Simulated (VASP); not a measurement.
# TeAs (Fm-3m) in VASP: single point with PBEsol+D3(BJ)

Aim: the single point of TeAs with PBEsol+D3(BJ).

Everything below comes from runs of VASP 6.6.1. Logs are shortened: lines on timing, memory, paths and dates and some standing lists are left out, and cuts for length are marked.

## (1) The cell of the first run

It takes space group Fm-3m (No. 225, cubic). The conventional cell has a = 5.775 Å, b = 5.775 Å, c = 5.775 Å, α = 90.00°, β = 90.00°, γ = 90.00°. Within 3.8 Å of Te (site symmetry m-3m) lie 6 As at 2.89 Å. As (site symmetry m-3m) has 6 Te at 2.89 Å within 3.8 Å.

## (2) Single point, PBEsol+D3(BJ)

INCAR

```
SYSTEM = TeAs
PREC = Accurate
ENCUT = 500
EDIFF = 1E-6
ISMEAR = 0
SIGMA = 0.15
LREAL = .FALSE.
LASPH = .TRUE.
NELM = 120
ALGO = Normal
ISIF = 2
LWAVE = .FALSE.
LCHARG = .TRUE.
GGA = PS
IVDW = 12
LELF = .TRUE.
LVHAR = .TRUE.
NBANDS = 12
GGA_COMPAT = .FALSE.
```

KPOINTS

```
Automatic mesh
0
G
  20 20 20
  0 0 0
```

POSCAR

```
TeAs
1.0
    0.0000000000      2.8874411427      2.8874411427
    2.8874411427      0.0000000000      2.8874411427
    2.8874411427      2.8874411427      0.0000000000
Te As
1 1
Direct
    0.5000000000      0.5000000000      0.5000000000
    0.0000000000      0.0000000000      0.0000000000
```

Potentials or basis: VASP PAW PBE potentials, release 64 (Te, As).

Launch:

```console
$ cat potpaw_PBE.64/Te/POTCAR potpaw_PBE.64/As/POTCAR > POTCAR
$ mpirun -np 1 vasp_std > vasp.out
```

OUTCAR:

```text
SYSTEM = TeAs
   PREC = Accurate
   ENCUT = 500
   EDIFF = 1E-6
   ISMEAR = 0
   LREAL = .FALSE.
   LASPH = .TRUE.
   NELM = 120
   ISIF = 2
   GGA = PS
   IVDW = 12
 IVDW          = 12

 ion  position               nearest neighbor table
   1  0.500  0.500  0.500-   2 2.89   2 2.89   2 2.89   2 2.89   2 2.89   2 2.89
   2  0.000  0.000  0.000-   1 2.89   1 2.89   1 2.89   1 2.89   1 2.89   1 2.89

  LATTYP: Found a face centered cubic cell.
 ALAT       =     5.7748822854

  Lattice vectors:

 A1 = (   0.0000000000,   2.8874411427,   2.8874411427)
 A2 = (   2.8874411427,   0.0000000000,   2.8874411427)
 A3 = (   2.8874411427,   2.8874411427,   0.0000000000)

Analysis of symmetry for initial positions (statically):
=====================================================================
 Subroutine PRICEL returns:
 Original cell was already a primitive cell.

 Routine SETGRP: Setting up the symmetry group for a
 face centered cubic supercell.

 Subroutine GETGRP returns: Found 48 space group operations
 (whereof 48 operations were pure point group operations)
 out of a pool of 48 trial point group operations.

The static configuration has the point symmetry O_h .

Analysis of symmetry for dynamics (positions and initial velocities):
=====================================================================
 Subroutine PRICEL returns:
 Original cell was already a primitive cell.

 Routine SETGRP: Setting up the symmetry group for a
 face centered cubic supercell.

 Subroutine GETGRP returns: Found 48 space group operations
 (whereof 48 operations were pure point group operations)
 out of a pool of 48 trial point group operations.

The dynamic configuration has the point symmetry O_h .

 Subroutine INISYM returns: Found 48 space group operations
 (whereof 48 operations are pure point group operations),
 and found     1 'primitive' translations

----------------------------------------------------------------------------------------

                                     Primitive cell

  volume of cell :      48.1470

  direct lattice vectors                    reciprocal lattice vectors
     0.000000000  2.887441143  2.887441143    -0.173163703  0.173163703  0.173163703
     2.887441143  0.000000000  2.887441143     0.173163703 -0.173163703  0.173163703
     2.887441143  2.887441143  0.000000000     0.173163703  0.173163703 -0.173163703

  length of vectors
     4.083458425  4.083458425  4.083458425     0.299928331  0.299928331  0.299928331

  position of ions in fractional coordinates (direct lattice)
     0.500000000  0.500000000  0.500000000
     0.000000000  0.000000000  0.000000000

  ion indices of the primitive-cell ions
   primitive index   ion index
                 1           1
                 2           2

----------------------------------------------------------------------------------------

 KPOINTS: Automatic mesh

Automatic generation of k-mesh.
 Grid dimensions read from file:
 generate k-points for:   20   20   20

 Generating k-lattice:

  Cartesian coordinates                     Fractional coordinates (reciprocal lattice)
    -0.008658185  0.008658185  0.008658185     0.050000000  0.000000000  0.000000000
     0.008658185 -0.008658185  0.008658185     0.000000000  0.050000000  0.000000000
     0.008658185  0.008658185 -0.008658185     0.000000000  0.000000000  0.050000000

  Length of vectors
     0.014996417  0.014996417  0.014996417

  Shift w.r.t. Gamma in fractional coordinates (k-lattice)
     0.000000000  0.000000000  0.000000000

 Subroutine IBZKPT returns following result:
 ===========================================

 Found    256 irreducible k-points:

 Following reciprocal coordinates:
            Coordinates               Weight
  0.000000  0.000000  0.000000      1.000000
  0.050000  0.000000  0.000000      8.000000
  0.100000  0.000000  0.000000      8.000000
  0.150000  0.000000  0.000000      8.000000
  0.200000  0.000000  0.000000      8.000000
  0.250000  0.000000  0.000000      8.000000
[... 16 lines left out ...]
 -0.400000  0.050000  0.000000     24.000000
 -0.350000  0.050000  0.000000     24.000000
 [... further k-points ...]
   k-points           NKPTS =    256   k-points in BZ     NKDIM =    256   number of bands    NBANDS=     12
   number of dos      NEDOS =    301   number of ions     NIONS =      2
   total plane-waves  NPLWV =  27000
   dimension x,y,z NGX =    30 NGY =   30 NGZ =   30
   dimension x,y,z NGXF=    60 NGYF=   60 NGZF=   60
   ions per type =               1   1
   NGX,Y,Z   is equivalent  to a cutoff of  12.21, 12.21, 12.21 a.u.
   NGXF,Y,Z  is equivalent  to a cutoff of  24.43, 24.43, 24.43 a.u.
 SYSTEM =  TeAs
   PREC   = accura    normal or accurate (medium, high low for compatibility)
   ISTART =      0    job   : 0-new  1-cont  2-samecut
   ICHARG =      2    charge: 1-file 2-atom 10-const
   ISPIN  =      1    spin polarized calculation?
   LNONCOLLINEAR =      F non collinear calculations
   LSORBIT =      F    spin-orbit coupling
   LASPH  =      T    aspherical Exc in radial PAW
   ENCUT  =  500.0 eV  36.75 Ry    6.06 a.u.   7.45  7.45  7.45*2*pi/ulx,y,z
   NELM   =    120;   NELMIN=  2; NELMDL= -5     # of ELM steps
   EDIFF  = 0.1E-05   stopping-criterion for ELM
   LREAL  =      F    real-space projection
   EDIFFG = 0.1E-04   stopping-criterion for IOM
   NSW    =      0    number of steps for IOM
   IBRION =     -1    ionic relax: 0-MD 1-quasi-New 2-CG
   NFREE  =      0    steps in history (QN), initial steepest desc. (CG)
   ISIF   =      2    stress and relaxation
   ISYM   =      2    0-nonsym 1-usesym 2-fastsym
   POTIM  = 0.5000    time-step for ionic-motion
   TEBEG  =    0.0;   TEEND  =   0.0 temperature during run
   PSTRESS=    0.0 pullay stress
   NELECT =      11.0000    total number of electrons
   NUPDOWN=      -1.0000    fix difference up-down
   EMIN   =  10.00;   EMAX   =-10.00  energy-range for DOS
   EFERMI =   0.00;   METHOD = LEGACY
   ISMEAR =     0;   SIGMA  =   0.15  broadening in eV -4-tet -1-fermi 0-gaus
   EFERMI_NEDOS =   21; number of points for ismear=-14 and -15
   IALGO  =     38    algorithm
   IMIX   =      4    mixing-type and parameters
     AMIX     =   0.40;   BMIX     =  1.00
     AMIX_MAG =   1.60;   BMIX_MAG =  1.00
  volume/ion in A,a.u.               =      24.07       162.46
  Fermi-wavevector in a.u.,A,eV,Ry     =   1.000805  1.891246 13.627727  1.001610
  Thomas-Fermi vector in A             =   2.133185
   LORBIT       =      0    0 simple, 1 ext, 2 COOP (PROOUT), +10 PAW based schemes
   GGA     = PS    functional components
   LHFCALC =     F    Hartree Fock is set to
   AEXX    =    0.0000 exact exchange contribution
   IVDW    =    12    specifies the selected vdW correction
   LEPSILON=     F    determine dielectric tensor
   LRPA    =     F    only Hartree local field effects (RPA)
 non-spin polarized calculation
 Gauss-broadening in eV      SIGMA  =   0.15
  energy-cutoff  :      500.00
  volume of cell :       48.15
 maximum number of plane-waves:      1243
 NGX is ok and might be reduce to    30
   NGX = 15   NGY = 15   NGZ = 15

 number of electron      10.9999999 magnetization

 Free energy of the ion-electron system (eV)
  ---------------------------------------------------
  ext. energy  EPLUGINS =         0.00000000
  ---------------------------------------------------
  free energy    TOTEN  =        -8.48765129 eV

  energy without entropy =       -8.47695102  energy(sigma->0) =       -8.48230116

 E-fermi :   7.3157     XC(G=0): -10.2717

 val. band max:        7.3101696395   @ k =   0.4500   0.0500   0.0000
 cond. band min:       7.3383692533   @ k =  -0.2000   0.1000   0.0000
 fundamental gap:      0.0281996138
 Fermi energy:         7.3156691248

 k-point     1 :       0.0000    0.0000    0.0000
  band No.  band energies     occupation
      1      -7.5910      2.00000
      2       0.7097      2.00000
      3       4.5352      2.00000
      4       4.5352      2.00000
      5       4.5352      2.00000
      6       9.8351      0.00000
      7       9.8351      0.00000
      8       9.8351      0.00000
      9      12.0437      0.00000
     10      12.0437      0.00000
     11      12.0437      0.00000
     12      14.3029      0.00000

 k-point     2 :       0.0500    0.0000    0.0000
  band No.  band energies     occupation
      1      -7.5610      2.00000
      2       0.5799      2.00000
      3       4.5403      2.00000
      4       4.5403      2.00000
      5       4.6068      2.00000
      6       9.6918      0.00000
      7       9.6918      0.00000
      8       9.7318      0.00000
      9      12.0080      0.00000
     10      12.1035      0.00000
     11      12.1035      0.00000
     12      14.4989      0.00000

 k-point     3 :       0.1000    0.0000    0.0000
  band No.  band energies     occupation
      1      -7.4712      2.00000
      2       0.2257      2.00000
      3       4.5568      2.00000
      4       4.5568      2.00000
      5       4.7880      2.00000
      6       9.3228      0.00000
      7       9.3228      0.00000
      8       9.4550      0.00000
      9      11.9603      0.00000
     10      12.2814      0.00000
     11      12.2814      0.00000
     12      15.0256      0.00000

 k-point     4 :       0.1500    0.0000    0.0000
  band No.  band energies     occupation
      1      -7.3218      2.00000
      2      -0.2812      2.00000
      3       4.5880      2.00000
      4       4.5880      2.00000
      5       5.0133      2.00000
      6       8.8366      0.00000
      7       8.8366      0.00000
      8       9.0731      0.00000
      9      11.9972      0.00000
     10      12.5735      0.00000
     11      12.5735      0.00000
     12      15.7739      0.00000

 k-point     5 :       0.2000    0.0000    0.0000
  band No.  band energies     occupation
      1      -7.1136      2.00000
      2      -0.8776      2.00000
      3       4.6389      2.00000
      4       4.6389      2.00000
      5       5.2333      2.00000
      6       8.3108      0.00000
      7       8.3108      0.00000
      8       8.6473      0.00000
      9      12.1766      0.00000
     10      12.9741      0.00000
     11      12.9741      0.00000
     12      16.6639      0.00000
[... 228 lines left out ...]
      1      -4.9865      2.00000
      2      -4.3266      2.00000
      3       4.9079      2.00000
      4       5.0566      2.00000
      5       5.4366      2.00000
      6       6.3625      2.00000
      7       6.7802      2.00000
      8       7.2026      1.71350
      9      15.3566      0.00000
     10      16.1990      0.00000
     11      16.9773      0.00000
     12      17.1629      0.00000

 k-point    22 :      -0.4500    0.0500    0.0000
  band No.  band energies     occupation
      1      -5.1073      2.00000
      2      -4.1924      2.00000
      3       4.6555      2.00000
      4       5.3223      2.00000
      5       5.6878      2.00000
      6       6.0812      2.00000
      7       6.6625      2.00000
      8       7.3803      0.54232
      9      15.2491      0.00000
     10      16.2509      0.00000
     11      16.3313      0.00000
     12      17.4005      0.00000

 k-point    23 :      -0.4000    0.0500    0.0000
  band No.  band energies     occupation
      1      -5.5557      2.00000
      2      -3.6477      2.00000
      3       4.4526      2.00000
      4       5.5218      2.00000
      5       5.9258      2.00000
      6       5.9596      2.00000
      7       6.5586      2.00000
      8       7.6750      0.00070
      9      14.4198      0.00000
     10      15.4045      0.00000
     11      16.5200      0.00000
     12      17.2492      0.00000

 k-point    24 :      -0.3500    0.0500    0.0000
  band No.  band energies     occupation
      1      -5.9912      2.00000
      2      -3.0371      2.00000
      3       4.3007      2.00000
      4       5.4377      2.00000
      5       6.0078      2.00000
      6       6.2113      2.00000
      7       6.6629      2.00000
      8       8.0235      0.00000
      9      13.6615      0.00000
     10      14.6386      0.00000
     11      15.6977      0.00000
     12      18.0496      0.00000

 [... further k-points ...]

------------------------ aborting loop because EDIFF is reached ----------------------------------------

 Edisp (eV)   -0.88689

 E8    (eV) :    -0.5880

  FORCE on cell =-STRESS in cart. coord.  units (eV):
  Direction    XX          YY          ZZ          XY          YZ          ZX
  --------------------------------------------------------------------------------------
  -------------------------------------------------------------------------------------
  Total       0.00863     0.00863     0.00863     0.00000     0.00000     0.00000
  in kB       0.28710     0.28710     0.28710     0.00000     0.00000     0.00000
  external pressure =        0.29 kB  Pullay stress =        0.00 kB

 VOLUME and BASIS-vectors are now :
 -----------------------------------------------------------------------------
  energy-cutoff  :      500.00
  volume of cell :       48.15
      direct lattice vectors                 reciprocal lattice vectors
     0.000000000  2.887441143  2.887441143    -0.173163703  0.173163703  0.173163703
     2.887441143  0.000000000  2.887441143     0.173163703 -0.173163703  0.173163703
     2.887441143  2.887441143  0.000000000     0.173163703  0.173163703 -0.173163703

 POSITION                                       TOTAL-FORCE (eV/Angst)
 -----------------------------------------------------------------------------------
      2.88744      2.88744      2.88744         0.000000      0.000000      0.000000
      0.00000      0.00000      0.00000         0.000000     -0.000000      0.000000
 -----------------------------------------------------------------------------------
    total drift:                               -0.000000     -0.000000      0.000000

  FREE ENERGIE OF THE ION-ELECTRON SYSTEM (eV)
  ---------------------------------------------------
  free  energy   TOTEN  =        -9.3745448631 eV

  energy  without entropy=       -9.3638445987  energy(sigma->0) =       -9.36919473
```

Wall time 2.7 min (1 thread of Intel Xeon Platinum 8375C at 2.90GHz (Ice Lake), shared host); peak memory 0.3 GiB.

What came out:

```yaml
Free_energy: -9.3745 eV
Pressure: 0.0 GPa
Band_gap_on_the_k_mesh: zero (an odd number of electrons rules out a gap without spin polarisation)
Dispersion_energy_per_atom: -0.443 eV
```

Caveat: the PAW data sets were made with another functional, which shifts forces and pressure a little; spin-orbit coupling is left out, which moves the levels of the heavy elements.
